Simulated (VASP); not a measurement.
Here is a VASP 6.6.1 calculation.

POSCAR

```
Tl2HgGeTe4
1.0
   -4.3049103900      4.3049103900      3.6171966400
    4.3049103900     -4.3049103900      3.6171966400
    4.3049103900      4.3049103900     -3.6171966400
Tl Ge Hg Te
2 1 1 4
Direct
    0.5000000000      0.0000000000      0.5000000000
    0.0000000000      0.5000000000      0.5000000000
    0.0000000000      0.0000000000      0.0000000000
    0.5000000000      0.5000000000      0.0000000000
    0.3923044740      0.3923044740      0.3407167152
    0.6076955260      0.9484122412      0.0000000000
    0.0515877588      0.0515877588      0.6592832848
    0.9484122412      0.6076955260      0.0000000000
```

The input INCAR.step1:

```
PREC = Accurate
ENCUT = 520
ISMEAR = -1
SIGMA = 0.02
LREAL = F
LASPH = T
NELM = 80
NBANDS = 48
GGA = PE
ALGO = Normal
EDIFF = 1E-4
LWAVE = T
LCHARG = F
```

INCAR.step2

```
PREC = Accurate
ENCUT = 520
EDIFF = 1E-6
ISMEAR = -1
SIGMA = 0.02
LREAL = F
LASPH = T
NELM = 80
ALGO = Normal
ISIF = 2
LWAVE = F
LCHARG = F
METAGGA = R2SCAN
LMIXTAU = T
NBANDS = 48
ISTART = 1
```

The input KPOINTS:

```
regular mesh
0
Gamma
  6 6 6
```

Potentials or basis: VASP PAW PBE potentials, release 64 (Tl_d, Ge_d, Hg, Te).

The run is started by

```bash
$ cat potpaw_PBE.64/Tl_d/POTCAR potpaw_PBE.64/Ge_d/POTCAR potpaw_PBE.64/Hg/POTCAR potpaw_PBE.64/Te/POTCAR > POTCAR
$ cp INCAR.step1 INCAR
$ mpirun -np 1 vasp_std > vasp.out
$ cp INCAR.step2 INCAR
$ mpirun -np 1 vasp_std > vasp.out
```

Q: What does it give for the pressure?

A: -0.4 GPa.

Q: Estimate the band gap on the k mesh.

A: 0.59 eV (least direct gap 0.92 eV).

Q: Estimate the largest force.

A: 0.020 eV/Å.

Stress tensor (GPa, compression positive):
```
-0.38  0.00  0.00
 0.00 -0.38  0.00
 0.00  0.00 -0.47
```

Caveat: the PAW data sets were made with another functional, which shifts forces and pressure a little; spin-orbit coupling is left out, which moves the levels of the heavy elements. A k mesh can miss the band edges.

Timing: the r2SCAN single point behind this (8 atoms in its input) needed 62 min of wall time on one MPI rank of Intel Xeon 8259CL. The host was shared, so the time is rough.
